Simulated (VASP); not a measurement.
Input of a VASP 6.6.1 run:

File INCAR:

```
PREC = Accurate
ENCUT = 520
EDIFF = 1E-6
ISMEAR = 1
SIGMA = 0.15
LREAL = F
LASPH = T
NELM = 100
ALGO = Fast
ISIF = 2
LWAVE = F
LCHARG = F
GGA = PE
NBANDS = 34
```

Contents of KPOINTS:

```
Automatic mesh
0
Gamma
  3 3 2
```

Contents of POSCAR:

```
Sr3Mg8
1.0
    6.5119260000      0.0000000000      0.0000000000
   -3.2559630000      5.6394980000      0.0000000000
    0.0000000000      0.0000000000     10.4967370000
Sr Mg
3 8
Direct
    0.3328773056      0.6659778938      0.0540938579
    0.6662187458      0.3326696809      0.6331560941
    0.3328795573      0.6659977537      0.4369780819
   -0.0004835376     -0.0007158439     -0.0033320831
   -0.0004524246     -0.0006720456      0.5032889745
    0.8318276020      0.6638938430      0.2494580935
    0.1679615302      0.8309271499      0.7523337967
    0.3349977452      0.1670453647      0.2494413264
    0.1679546145      0.3361389613      0.7523320819
    0.8318259536      0.1670568905      0.2494495194
    0.6627644681      0.8309434634      0.7523382743
```

Potentials or basis: VASP PAW PBE potentials, release 64 (Sr_sv, Mg).

Command:

```bash
$ cat potpaw_PBE.64/Sr_sv/POTCAR potpaw_PBE.64/Mg/POTCAR > POTCAR
$ mpirun -np 1 vasp_std > vasp.out
```

Q: Predict the band gap on the k mesh.

A: None (metal or under the smearing width).

Q: Estimate the largest force.

A: 0.544 eV/Å.

Q: Predict the pressure.

A: -1.1 GPa.

Forces on the atoms (eV/Å):
```
Sr   0.000  0.000  0.029
Sr   0.000  0.000 -0.544
Sr   0.000  0.000  0.016
Mg   0.000  0.000  0.031
Mg   0.000  0.000  0.043
Mg   0.000 -0.009  0.057
Mg   0.005 -0.003  0.085
Mg   0.008  0.005  0.057
Mg   0.000  0.006  0.085
Mg  -0.008  0.005  0.057
Mg  -0.005 -0.003  0.085
```

Caveat: the k mesh is coarse (spacing up to 0.37 Å⁻¹), so the values aren't converged.

Run time: the PBE single point behind this (11 atoms in its input) took 2.6 min of wall time on one MPI rank of Intel Xeon 6975P-C (Granite Rapids). The host was shared with other jobs.
